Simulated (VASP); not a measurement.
# Gap, carriers and strain in GaN, part 2 of 3

The runs below take GaN at its given cell and follow the band edges through several levels. The start is a cell from a database of measured crystal structures.

VASP 6.6.1, plane waves and PAW; the level of theory is named at each step.

So far, least gap on mesh and path (eV): step 3 (bands on a dense mesh, PBEsol) 1.94; step 5 (bands with spin-orbit coupling, PBEsol, spin-orbit coupling) 1.94.

The database entry behind the starting cell differs from later determinations by our own check (about 0.3 % short, ideal inner coordinate), so it need not match the best structure at ambient conditions.

## 8. Bands on the mesh of the strain series

The unstrained gap is taken on the mesh of the strained cells, so that mesh errors cancel.

INCAR

```
SYSTEM = GaN
PREC = Accurate
ENCUT = 520
EDIFF = 1E-06
NELM = 100
ISMEAR = 0
SIGMA = 0.02
LREAL = .FALSE.
ALGO = Normal
GGA = PS
NBANDS = 32
LORBIT = 11
LWAVE = .FALSE.
LCHARG = .FALSE.
KPAR = 4
ISIF = 2
```

POSCAR

```
GaN
1.0
    3.1800000000      0.0000000000      0.0000000000
   -1.5900000000      2.7539610000      0.0000000000
    0.0000000000      0.0000000000      5.1660000000
Ga N
2 2
Direct
    0.3333330000      0.6666670000      0.9989487149
    0.6666670000      0.3333330000      0.4989487149
    0.3333330000      0.6666670000      0.3760512851
    0.6666670000      0.3333330000      0.8760512851
```

KPOINTS

```
Automatic mesh
0
Gamma
10 10 6
0 0 0
```

KPOINTS_OPT

```
Line mode
16
Line-mode
Reciprocal
  0.00000000   0.00000000   0.00000000 GAMMA
  0.50000000   0.00000000   0.00000000 M

  0.50000000   0.00000000   0.00000000 M
  0.33333333   0.33333333   0.00000000 K

  0.33333333   0.33333333   0.00000000 K
  0.00000000   0.00000000   0.00000000 GAMMA

  0.00000000   0.00000000   0.00000000 GAMMA
  0.00000000   0.00000000   0.50000000 A

  0.00000000   0.00000000   0.50000000 A
  0.50000000   0.00000000   0.50000000 L

  0.50000000   0.00000000   0.50000000 L
  0.33333333   0.33333333   0.50000000 H

  0.33333333   0.33333333   0.50000000 H
  0.00000000   0.00000000   0.50000000 A

  0.50000000   0.00000000   0.50000000 L
  0.50000000   0.00000000   0.00000000 M

  0.33333333   0.33333333   0.00000000 K
  0.33333333   0.33333333   0.50000000 H
```

PAW data sets: Ga_d and N (PBE family, release 64).

Launch:

```
$ mpirun -np 4 vasp_std
```

The job ended after 78 s (4 MPI ranks of AMD EPYC 7R43, shared host; peak memory 0.83 GiB; 5 min of CPU time).

This step gave:

```
SCF cycles                        : 15
bands                             : 32
irreducible k-points              : 56
free energy (TOTEN)               : -26.27 eV
Fermi energy                      : 5.481 eV
pressure                          : 0.7215 GPa
least gap on mesh and path        : 1.941 eV
least direct gap on mesh and path : 1.941 eV
```

Electronic bands along the path, in eV, zero at the valence-band top; v1 is the highest filled band, c1 the lowest empty one:

```tsv
point	v4	v3	v2	v1	c1	c2	c3	c4
Γ	-1.06	-0.03	0.00	0.00	1.94	4.22	9.18	9.83
0.47 of the way	-2.66	-1.95	-0.62	-0.45	4.14	5.88	7.46	8.53
M	-4.29	-2.81	-2.26	-1.02	4.95	5.56	5.99	8.63
0.47 of the way	-4.27	-3.58	-2.39	-1.84	5.56	6.38	6.53	8.49
K	-5.41	-3.04	-3.04	-2.78	5.03	7.85	7.85	8.34
0.47 of the way	-3.96	-2.66	-1.19	-1.03	5.18	6.84	7.19	7.54
Γ	-1.06	-0.03	0.00	0.00	1.94	4.22	9.18	9.83
0.53 of the way	-0.90	-0.90	-0.18	-0.18	3.23	4.35	8.73	9.40
A	-0.55	-0.55	-0.55	-0.55	4.25	4.25	8.43	8.43
0.47 of the way	-2.07	-2.07	-1.25	-1.25	5.25	5.25	7.59	7.59
L	-1.99	-1.99	-1.91	-1.91	4.34	4.34	7.75	7.75
0.47 of the way	-3.17	-3.17	-1.62	-1.62	5.22	5.22	8.08	8.08
H	-4.30	-4.30	-1.49	-1.49	6.41	6.41	7.24	7.24
0.53 of the way	-2.08	-2.08	-1.75	-1.75	5.62	5.62	7.57	7.57
A	-0.55	-0.55	-0.55	-0.55	4.25	4.25	8.43	8.43
jump to L	-1.99	-1.99	-1.91	-1.91	4.34	4.34	7.75	7.75
0.47 of the way	-3.24	-2.55	-1.68	-1.36	4.20	4.99	7.65	7.77
M	-4.29	-2.81	-2.26	-1.02	4.95	5.56	5.99	8.63
jump to K	-5.41	-3.04	-3.04	-2.78	5.03	7.85	7.85	8.34
0.47 of the way	-5.15	-3.24	-2.30	-2.30	5.71	7.28	7.28	8.16
H	-4.30	-4.30	-1.49	-1.49	6.41	6.41	7.24	7.24
```

Of the projections kept (Ga, N), the largest for each band there; the rest of the weight can lie on other orbitals:

```tsv
point	v4	v3	v2	v1	c1	c2	c3	c4
Γ	N 0.71	N 0.78	N 0.78	N 0.78	N 0.59	Ga 0.72	N 0.81	Ga 1.00
M	N 0.54	N 0.65	N 0.63	N 0.72	Ga 0.89	Ga 0.60	Ga 0.52	N 0.65
K	Ga 0.57	N 0.61	N 0.61	N 0.63	Ga 0.89	N 0.56	N 0.56	N 0.70
Γ	N 0.71	N 0.78	N 0.78	N 0.78	N 0.59	Ga 0.72	N 0.81	Ga 1.00
A	N 0.74	N 0.74	N 0.74	N 0.74	N 0.54	N 0.54	Ga 0.63	Ga 0.63
L	N 0.67	N 0.67	N 0.68	N 0.68	Ga 0.74	Ga 0.74	Ga 0.77	Ga 0.77
```

The value for the least gap on mesh and path stays at 1.94 eV, as in step 3 (changed since: k-mesh 10×10×6 and points per path segment 16).

## 9. Strained cell, atoms relaxed, strain hydrostatic -0.5 %

Strain can move atoms inside the cell where symmetry leaves them free, so a relaxation comes before the gap is read.

Edit INCAR of step 8 so:

```diff
@@ -10,3 +10,3 @@
 GGA = PS
-NBANDS = 32
+NBANDS = 24
 LORBIT = 11
@@ -15,2 +15,5 @@
 KPAR = 4
+IBRION = 2
+NSW = 30
 ISIF = 2
+EDIFFG = -0.003
```

POSCAR

```
GaN
1.0
    3.1641000000      0.0000000000      0.0000000000
   -1.5820500000      2.7401911950      0.0000000000
    0.0000000000      0.0000000000      5.1401700000
Ga N
2 2
Direct
    0.3333330000      0.6666670000      0.9989487149
    0.6666670000      0.3333330000      0.4989487149
    0.3333330000      0.6666670000      0.3760512851
    0.6666670000      0.3333330000      0.8760512851
```

KPOINTS is that of step 8.

Launch:

```
$ mpirun -np 4 vasp_std
```

Run time: 26 s. Hardware: 4 MPI ranks; peak memory 0.62 GiB; 96 s of CPU time.

Hardly anything moved in the relaxation; the energy changed by under 0.2 meV an atom.

This step gave:

- SCF cycles: 14
- bands: 24
- free energy (TOTEN): -26.26 eV
- Fermi energy: 5.616 eV
- pressure: 3.705 GPa
- gap on the k-mesh: 2.042 eV
- least direct gap on the k-mesh: 2.042 eV

## 10. Bands of the strained cell, strain hydrostatic -0.5 %

The gap is read at the strained, relaxed geometry.

Edit INCAR of step 9 so:

```diff
@@ -10,3 +10,3 @@
 GGA = PS
-NBANDS = 24
+NBANDS = 32
 LORBIT = 11
@@ -15,5 +15,2 @@
 KPAR = 4
-IBRION = 2
-NSW = 30
 ISIF = 2
-EDIFFG = -0.003
```

POSCAR is that of step 9.

KPOINTS is that of step 9.

KPOINTS_OPT is that of step 8.

Launch:

```
$ mpirun -np 4 vasp_std
```

The job ended after 80 s (4 MPI ranks; peak memory 0.8 GiB).

Numbers from this step:

| Quantity | Value |
| --- | --- |
| SCF cycles | 15 |
| bands | 32 |
| Fermi energy | 5.645 eV |
| pressure | 3.693 GPa |
| least gap on mesh and path | 2.042 eV |
| least direct gap on mesh and path | 2.042 eV |

Electronic bands along the path, in eV, zero at the valence-band top; v1 is the highest filled band, c1 the lowest empty one:

```tsv
point	v4	v3	v2	v1	c1	c2	c3	c4
Γ	-1.08	-0.03	0.00	0.00	2.04	4.32	9.26	9.92
0.53 of the way	-3.13	-2.16	-0.84	-0.57	4.52	5.96	7.25	8.53
M	-4.36	-2.87	-2.31	-1.04	4.99	5.64	6.04	8.76
0.53 of the way	-4.44	-3.70	-2.49	-2.05	5.47	6.78	6.86	8.57
K	-5.46	-3.10	-3.10	-2.83	5.03	7.98	7.98	8.40
0.47 of the way	-3.99	-2.69	-1.21	-1.05	5.28	6.89	7.29	7.61
Γ	-1.08	-0.03	0.00	0.00	2.04	4.32	9.26	9.92
0.47 of the way	-0.95	-0.95	-0.15	-0.15	3.12	4.42	8.90	9.71
A	-0.56	-0.56	-0.56	-0.56	4.35	4.35	8.51	8.51
0.47 of the way	-2.10	-2.10	-1.27	-1.27	5.32	5.32	7.69	7.69
L	-2.03	-2.03	-1.95	-1.95	4.38	4.38	7.84	7.84
0.47 of the way	-3.22	-3.22	-1.65	-1.65	5.27	5.27	8.18	8.18
H	-4.38	-4.38	-1.52	-1.52	6.50	6.50	7.28	7.28
0.47 of the way	-2.33	-2.33	-1.92	-1.92	5.71	5.71	7.82	7.82
A	-0.56	-0.56	-0.56	-0.56	4.35	4.35	8.51	8.51
jump to L	-2.03	-2.03	-1.95	-1.95	4.38	4.38	7.84	7.84
0.53 of the way	-3.50	-2.66	-1.79	-1.31	4.37	5.05	7.55	8.01
M	-4.36	-2.87	-2.31	-1.04	4.99	5.64	6.04	8.76
jump to K	-5.46	-3.10	-3.10	-2.83	5.03	7.98	7.98	8.40
0.47 of the way	-5.25	-3.30	-2.34	-2.34	5.72	7.39	7.39	8.22
H	-4.38	-4.38	-1.52	-1.52	6.50	6.50	7.28	7.28
```

Of the projections kept (Ga, N), the largest for each band there; the rest of the weight can lie on other orbitals:

```tsv
point	v4	v3	v2	v1	c1	c2	c3	c4
Γ	N 0.71	N 0.77	N 0.77	N 0.77	N 0.60	Ga 0.71	N 0.81	Ga 1.00
M	N 0.54	N 0.65	N 0.63	N 0.72	Ga 0.89	Ga 0.60	Ga 0.52	N 0.65
K	Ga 0.57	N 0.60	N 0.60	N 0.62	Ga 0.89	N 0.57	N 0.57	N 0.70
Γ	N 0.71	N 0.77	N 0.77	N 0.77	N 0.60	Ga 0.71	N 0.81	Ga 1.00
A	N 0.73	N 0.73	N 0.73	N 0.73	N 0.54	N 0.54	Ga 0.63	Ga 0.63
L	N 0.67	N 0.67	N 0.67	N 0.67	Ga 0.74	Ga 0.74	Ga 0.78	Ga 0.78
```

Between step 8 and this run (strain hydrostatic -0.5 %) the value for the least gap on mesh and path moves from 1.94 eV to 2.04 eV.

## 11. Strained cell, atoms relaxed, strain hydrostatic 0.5 %

Edit INCAR of step 10 so:

```diff
@@ -10,3 +10,3 @@
 GGA = PS
-NBANDS = 32
+NBANDS = 24
 LORBIT = 11
@@ -15,2 +15,5 @@
 KPAR = 4
+IBRION = 2
+NSW = 30
 ISIF = 2
+EDIFFG = -0.003
```

POSCAR

```
GaN
1.0
    3.1959000000      0.0000000000      0.0000000000
   -1.5979500000      2.7677308050      0.0000000000
    0.0000000000      0.0000000000      5.1918300000
Ga N
2 2
Direct
    0.3333330000      0.6666670000      0.9989487149
    0.6666670000      0.3333330000      0.4989487149
    0.3333330000      0.6666670000      0.3760512851
    0.6666670000      0.3333330000      0.8760512851
```

KPOINTS is that of step 10.

Launch:

```
$ mpirun -np 4 vasp_std
```

Elapsed: 35 s, on 4 MPI ranks; peak memory 0.61 GiB; 2.2 min of CPU time.

Hardly anything moved in the relaxation; the energy changed by under 0.2 meV an atom.

## 12. Bands of the strained cell, strain hydrostatic 0.5 %

Edit INCAR of step 11 so:

```diff
@@ -10,3 +10,3 @@
 GGA = PS
-NBANDS = 24
+NBANDS = 32
 LORBIT = 11
@@ -15,5 +15,2 @@
 KPAR = 4
-IBRION = 2
-NSW = 30
 ISIF = 2
-EDIFFG = -0.003
```

POSCAR is that of step 11.

KPOINTS is that of step 11.

KPOINTS_OPT is that of step 10.

Launch:

```
$ mpirun -np 4 vasp_std
```

It took 78 s on 4 MPI ranks; peak memory 0.83 GiB.

The electronic bands at the labelled points (eV, zero at the valence-band top; v1 is the highest filled band, c1 the lowest empty one):

```tsv
point	v4	v3	v2	v1	c1	c2	c3	c4
Γ	-1.05	-0.03	0.00	0.00	1.84	4.12	9.09	9.75
0.53 of the way	-3.10	-2.08	-0.80	-0.55	4.35	5.78	7.14	8.36
M	-4.22	-2.76	-2.22	-1.00	4.91	5.47	5.95	8.51
0.53 of the way	-4.31	-3.56	-2.40	-1.98	5.46	6.62	6.65	8.33
K	-5.32	-2.99	-2.99	-2.73	5.04	7.72	7.72	8.28
0.47 of the way	-3.92	-2.62	-1.17	-1.01	5.09	6.79	7.10	7.47
Γ	-1.05	-0.03	0.00	0.00	1.84	4.12	9.09	9.75
0.53 of the way	-0.88	-0.88	-0.18	-0.18	3.15	4.25	8.65	9.31
A	-0.54	-0.54	-0.54	-0.54	4.15	4.15	8.35	8.35
0.53 of the way	-2.10	-2.10	-1.37	-1.37	5.08	5.08	7.56	7.56
L	-1.95	-1.95	-1.88	-1.88	4.29	4.29	7.65	7.65
0.53 of the way	-3.33	-3.33	-1.56	-1.56	5.35	5.35	7.98	7.98
H	-4.22	-4.22	-1.46	-1.46	6.32	6.32	7.21	7.21
0.53 of the way	-2.05	-2.05	-1.72	-1.72	5.55	5.55	7.48	7.48
A	-0.54	-0.54	-0.54	-0.54	4.15	4.15	8.35	8.35
jump to L	-1.95	-1.95	-1.88	-1.88	4.29	4.29	7.65	7.65
0.47 of the way	-3.19	-2.50	-1.65	-1.34	4.15	4.94	7.55	7.67
M	-4.22	-2.76	-2.22	-1.00	4.91	5.47	5.95	8.51
jump to K	-5.32	-2.99	-2.99	-2.73	5.04	7.72	7.72	8.28
0.53 of the way	-4.98	-3.29	-2.11	-2.11	5.88	7.02	7.02	8.04
H	-4.22	-4.22	-1.46	-1.46	6.32	6.32	7.21	7.21
```

Of the projections kept (Ga, N), the largest for each band there; the rest of the weight can lie on other orbitals:

```tsv
point	v4	v3	v2	v1	c1	c2	c3	c4
Γ	N 0.71	N 0.78	N 0.78	N 0.78	N 0.59	Ga 0.72	N 0.81	Ga 1.00
M	N 0.55	N 0.65	N 0.64	N 0.73	Ga 0.89	Ga 0.59	Ga 0.52	N 0.65
K	N 0.55	N 0.61	N 0.61	N 0.63	Ga 0.89	N 0.56	N 0.56	N 0.71
Γ	N 0.71	N 0.78	N 0.78	N 0.78	N 0.59	Ga 0.72	N 0.81	Ga 1.00
A	N 0.74	N 0.74	N 0.74	N 0.74	N 0.53	N 0.53	Ga 0.63	Ga 0.63
L	N 0.68	N 0.68	N 0.68	N 0.68	Ga 0.74	Ga 0.74	Ga 0.76	Ga 0.76
```

Between step 8 and this run (strain hydrostatic 0.5 %) the value for the least gap on mesh and path moves from 1.94 eV to 1.84 eV.

## 13. Strained cell, atoms relaxed, strain along x -0.5 %

Edit INCAR of step 12 so:

```diff
@@ -10,3 +10,3 @@
 GGA = PS
-NBANDS = 32
+NBANDS = 24
 LORBIT = 11
@@ -15,2 +15,5 @@
 KPAR = 4
+IBRION = 2
+NSW = 30
 ISIF = 2
+EDIFFG = -0.003
```

POSCAR

```
GaN
1.0
    3.1641000000      0.0000000000      0.0000000000
   -1.5820500000      2.7539610000      0.0000000000
    0.0000000000      0.0000000000      5.1660000000
Ga N
2 2
Direct
    0.3333330000      0.6666670000      0.9989487149
    0.6666670000      0.3333330000      0.4989487149
    0.3333330000      0.6666670000      0.3760512851
    0.6666670000      0.3333330000      0.8760512851
```

KPOINTS is that of step 12.

Launch:

```
$ mpirun -np 4 vasp_std
```

It took 82 s on 4 MPI ranks; peak memory 0.83 GiB.

The run keeps the 4 symmetry operations of its start, so it cannot find a distortion of lower symmetry.

No atom moved by 0.005 Å in the relaxation.

## 14. Bands of the strained cell, strain along x -0.5 %

Edit INCAR of step 13 so:

```diff
@@ -10,3 +10,3 @@
 GGA = PS
-NBANDS = 24
+NBANDS = 32
 LORBIT = 11
@@ -15,5 +15,2 @@
 KPAR = 4
-IBRION = 2
-NSW = 30
 ISIF = 2
-EDIFFG = -0.003
```

POSCAR

```
GaN
1.0
    3.1641000000      0.0000000000      0.0000000000
   -1.5820500000      2.7539610000      0.0000000000
    0.0000000000      0.0000000000      5.1660000000
Ga N
2 2
Direct
    0.3336358959      0.6672727918      0.9991586677
    0.6663641041      0.3327272082      0.4991586677
    0.3336872349      0.6673754699      0.3758413323
    0.6663127651      0.3326245301      0.8758413323
```

KPOINTS is that of step 13.

KPOINTS_OPT

```
Line mode
16
Line-mode
Reciprocal
  0.00000000   0.00000000   0.00000000 GAMMA
 -0.66500414   0.33250207   0.00000000 X

 -0.66500414   0.33250207   0.00000000 X
 -0.50000000   0.00000000   0.00000000 S

 -0.50000000   0.00000000   0.00000000 S
 -0.50000000   0.00000000   0.50000000 R

 -0.50000000   0.00000000   0.50000000 R
 -0.66500414   0.33250207   0.50000000 A

 -0.66500414   0.33250207   0.50000000 A
  0.00000000   0.00000000   0.50000000 Z

  0.00000000   0.00000000   0.50000000 Z
  0.00000000   0.00000000   0.00000000 GAMMA

  0.00000000   0.00000000   0.00000000 GAMMA
  0.00000000  -0.50000000   0.00000000 Y

  0.00000000  -0.50000000   0.00000000 Y
 -0.33499586  -0.33250207   0.00000000 X1

 -0.33499586  -0.33250207   0.00000000 X1
 -0.33499586  -0.33250207   0.50000000 A1

 -0.33499586  -0.33250207   0.50000000 A1
  0.00000000  -0.50000000   0.50000000 T

  0.00000000  -0.50000000   0.50000000 T
  0.00000000  -0.50000000   0.00000000 Y

  0.00000000   0.00000000   0.50000000 Z
  0.00000000  -0.50000000   0.50000000 T
```

Launch:

```
$ mpirun -np 4 vasp_std
```

Elapsed: 2.1 min, on 4 MPI ranks; peak memory 1.2 GiB; 8.4 min of CPU time.

Electronic bands along the path, in eV, zero at the valence-band top; v1 is the highest filled band, c1 the lowest empty one:

```tsv
point	v4	v3	v2	v1	c1	c2	c3	c4
Γ	-1.06	-0.06	-0.03	0.00	1.95	4.26	9.16	9.83
0.53 of the way	-3.98	-2.67	-1.22	-1.05	5.17	6.83	7.20	7.52
X	-5.45	-3.09	-3.08	-2.82	4.99	7.87	7.88	8.35
0.47 of the way	-4.42	-3.67	-2.48	-2.05	5.43	6.69	6.74	8.48
S	-4.33	-2.86	-2.29	-1.06	4.93	5.54	5.97	8.66
0.47 of the way	-3.48	-2.66	-1.80	-1.33	4.29	4.98	7.45	7.91
R	-2.03	-2.03	-1.96	-1.96	4.32	4.32	7.75	7.75
0.47 of the way	-3.21	-3.21	-1.66	-1.66	5.20	5.20	8.08	8.08
A	-4.34	-4.34	-1.53	-1.53	6.40	6.40	7.22	7.22
0.47 of the way	-2.32	-2.32	-1.93	-1.93	5.63	5.63	7.72	7.72
Z	-0.58	-0.58	-0.54	-0.54	4.27	4.27	8.42	8.42
0.53 of the way	-0.97	-0.93	-0.17	-0.14	3.04	4.36	8.81	9.60
Γ	-1.06	-0.06	-0.03	0.00	1.95	4.26	9.16	9.83
0.47 of the way	-2.70	-1.94	-0.66	-0.45	4.15	5.96	7.44	8.54
Y	-4.34	-2.80	-2.31	-1.01	5.02	5.61	5.97	8.62
0.47 of the way	-4.31	-3.61	-2.44	-1.85	5.53	6.47	6.58	8.48
X1	-5.45	-3.09	-3.08	-2.82	4.99	7.87	7.88	8.35
0.53 of the way	-5.12	-3.40	-2.19	-2.18	5.86	7.11	7.14	8.09
A1	-4.34	-4.34	-1.53	-1.53	6.40	6.40	7.22	7.22
0.47 of the way	-3.41	-3.41	-1.64	-1.64	5.41	5.41	8.11	8.11
T	-1.98	-1.98	-1.96	-1.96	4.34	4.34	7.78	7.78
0.47 of the way	-3.29	-2.54	-1.73	-1.36	4.20	5.04	7.67	7.77
Y	-4.34	-2.80	-2.31	-1.01	5.02	5.61	5.97	8.62
jump to Z	-0.58	-0.58	-0.54	-0.54	4.27	4.27	8.42	8.42
0.53 of the way	-2.19	-2.19	-1.39	-1.39	5.16	5.16	7.69	7.69
T	-1.98	-1.98	-1.96	-1.96	4.34	4.34	7.78	7.78
```

Of the projections kept (Ga, N), the largest for each band there; the rest of the weight can lie on other orbitals:

```tsv
point	v4	v3	v2	v1	c1	c2	c3	c4
Γ	N 0.71	N 0.78	N 0.77	N 0.77	N 0.60	Ga 0.71	N 0.81	Ga 1.00
X	Ga 0.57	N 0.61	N 0.61	N 0.62	Ga 0.89	N 0.56	N 0.56	N 0.70
S	N 0.54	N 0.65	N 0.63	N 0.72	Ga 0.89	Ga 0.60	Ga 0.52	N 0.64
R	N 0.67	N 0.67	N 0.68	N 0.68	Ga 0.74	Ga 0.74	Ga 0.78	Ga 0.78
A	N 0.56	N 0.56	N 0.71	N 0.71	Ga 0.79	Ga 0.79	N 0.54	N 0.54
Z	N 0.74	N 0.74	N 0.74	N 0.74	N 0.54	N 0.54	Ga 0.63	Ga 0.63
```

Between step 8 and this run (strain along x -0.5 %) the value for the least gap on mesh and path moves from 1.94 eV to 1.95 eV.

## 15. Strained cell, atoms relaxed, strain along x 0.5 %

Edit INCAR of step 14 so:

```diff
@@ -10,3 +10,3 @@
 GGA = PS
-NBANDS = 32
+NBANDS = 24
 LORBIT = 11
@@ -15,2 +15,5 @@
 KPAR = 4
+IBRION = 2
+NSW = 30
 ISIF = 2
+EDIFFG = -0.003
```

POSCAR

```
GaN
1.0
    3.1959000000      0.0000000000      0.0000000000
   -1.5979500000      2.7539610000      0.0000000000
    0.0000000000      0.0000000000      5.1660000000
Ga N
2 2
Direct
    0.3333330000      0.6666670000      0.9989487149
    0.6666670000      0.3333330000      0.4989487149
    0.3333330000      0.6666670000      0.3760512851
    0.6666670000      0.3333330000      0.8760512851
```

KPOINTS is that of step 14.

Launch:

```
$ mpirun -np 4 vasp_std
```

The job ended after 91 s (4 MPI ranks; peak memory 0.83 GiB; 6 min of CPU time).

No atom moved by 0.005 Å in the relaxation.

## 16. Bands of the strained cell, strain along x 0.5 %

Edit INCAR of step 15 so:

```diff
@@ -10,3 +10,3 @@
 GGA = PS
-NBANDS = 24
+NBANDS = 32
 LORBIT = 11
@@ -15,5 +15,2 @@
 KPAR = 4
-IBRION = 2
-NSW = 30
 ISIF = 2
-EDIFFG = -0.003
```

POSCAR

```
GaN
1.0
    3.1959000000      0.0000000000      0.0000000000
   -1.5979500000      2.7539610000      0.0000000000
    0.0000000000      0.0000000000      5.1660000000
Ga N
2 2
Direct
    0.3330401385      0.6660812770      0.9987425390
    0.6669598615      0.3339187230      0.4987425390
    0.3329836909      0.6659683818      0.3762574610
    0.6670163091      0.3340316182      0.8762574610
```

KPOINTS is that of step 15.

KPOINTS_OPT

```
Line mode
16
Line-mode
Reciprocal
  0.00000000   0.00000000   0.00000000 GAMMA
  0.66833747  -0.33416874   0.00000000 X

  0.66833747  -0.33416874   0.00000000 X
  0.50000000   0.00000000   0.00000000 S

  0.50000000   0.00000000   0.00000000 S
  0.50000000   0.00000000   0.50000000 R

  0.50000000   0.00000000   0.50000000 R
  0.66833747  -0.33416874   0.50000000 A

  0.66833747  -0.33416874   0.50000000 A
  0.00000000   0.00000000   0.50000000 Z

  0.00000000   0.00000000   0.50000000 Z
  0.00000000   0.00000000   0.00000000 GAMMA

  0.00000000   0.00000000   0.00000000 GAMMA
  0.00000000   0.50000000   0.00000000 Y

  0.00000000   0.50000000   0.00000000 Y
  0.33166253   0.33416874   0.00000000 X1

  0.33166253   0.33416874   0.00000000 X1
  0.33166253   0.33416874   0.50000000 A1

  0.33166253   0.33416874   0.50000000 A1
  0.00000000   0.50000000   0.50000000 T

  0.00000000   0.50000000   0.50000000 T
  0.00000000   0.50000000   0.00000000 Y

  0.00000000   0.00000000   0.50000000 Z
  0.00000000   0.50000000   0.50000000 T
```

Launch:

```
$ mpirun -np 4 vasp_std
```

Run time: 2 min. Hardware: 4 MPI ranks; peak memory 1.3 GiB; 8 min of CPU time.

The run ends at a pressure of -0.22 GPa, with forces up to 0.0034 eV/Å.

## 17. Strained cell, atoms relaxed

Edit INCAR of step 16 so:

```diff
@@ -10,3 +10,3 @@
 GGA = PS
-NBANDS = 32
+NBANDS = 24
 LORBIT = 11
@@ -15,2 +15,5 @@
 KPAR = 4
+IBRION = 2
+NSW = 30
 ISIF = 2
+EDIFFG = -0.003
```

POSCAR

```
GaN
1.0
    3.1800000000      0.0000000000      0.0000000000
   -1.5900000000      2.7401911950      0.0000000000
    0.0000000000      0.0000000000      5.1660000000
Ga N
2 2
Direct
    0.3333330000      0.6666670000      0.9989487149
    0.6666670000      0.3333330000      0.4989487149
    0.3333330000      0.6666670000      0.3760512851
    0.6666670000      0.3333330000      0.8760512851
```

KPOINTS is that of step 16.

Launch:

```
$ mpirun -np 4 vasp_std
```

It took 56 s on 4 MPI ranks; peak memory 0.82 GiB.

## 18. Bands of the strained cell

Edit INCAR of step 17 so:

```diff
@@ -10,3 +10,3 @@
 GGA = PS
-NBANDS = 24
+NBANDS = 32
 LORBIT = 11
@@ -15,5 +15,2 @@
 KPAR = 4
-IBRION = 2
-NSW = 30
 ISIF = 2
-EDIFFG = -0.003
```

POSCAR

```
GaN
1.0
    3.1800000000      0.0000000000      0.0000000000
   -1.5900000000      2.7401911950      0.0000000000
    0.0000000000      0.0000000000      5.1660000000
Ga N
2 2
Direct
    0.3330248293      0.6660506586      0.9991570763
    0.6669751707      0.3339493414      0.4991570763
    0.3329736537      0.6659483074      0.3758429237
    0.6670263463      0.3340516926      0.8758429237
```

KPOINTS is that of step 17.

KPOINTS_OPT

```
Line mode
16
Line-mode
Reciprocal
  0.00000000   0.00000000   0.00000000 GAMMA
  0.66834589  -0.33417295   0.00000000 X

  0.66834589  -0.33417295   0.00000000 X
  0.50000000   0.00000000   0.00000000 S

  0.50000000   0.00000000   0.00000000 S
  0.50000000   0.00000000   0.50000000 R

  0.50000000   0.00000000   0.50000000 R
  0.66834589  -0.33417295   0.50000000 A

  0.66834589  -0.33417295   0.50000000 A
  0.00000000   0.00000000   0.50000000 Z

  0.00000000   0.00000000   0.50000000 Z
  0.00000000   0.00000000   0.00000000 GAMMA

  0.00000000   0.00000000   0.00000000 GAMMA
  0.00000000   0.50000000   0.00000000 Y

  0.00000000   0.50000000   0.00000000 Y
  0.33165411   0.33417295   0.00000000 X1

  0.33165411   0.33417295   0.00000000 X1
  0.33165411   0.33417295   0.50000000 A1

  0.33165411   0.33417295   0.50000000 A1
  0.00000000   0.50000000   0.50000000 T

  0.00000000   0.50000000   0.50000000 T
  0.00000000   0.50000000   0.00000000 Y

  0.00000000   0.00000000   0.50000000 Z
  0.00000000   0.50000000   0.50000000 T
```

Launch:

```
$ mpirun -np 4 vasp_std
```

Wall time 76 s (4 MPI ranks); peak memory 1.3 GiB.

The run ends at a pressure of 1.69 GPa, with forces up to 0.0036 eV/Å.

(Part 2 of 3 ends here.)

[Lines on the potential files, build, host, timing and source positions are cut from VASP's logs without a mark.]

[Logs are printed without paths, hosts, clocks, repeated set-up lines and the standing remarks that a program may print on its own settings, such as how far it seeks lower states.]

[Hosts, paths, dates, database ids (printed as entryN), source tags and the programs' standing remarks are cut or masked in the printed files.]

[In band tables of VASP the shares of atoms and orbitals are scaled to a sum of 1 inside the atoms' spheres.]
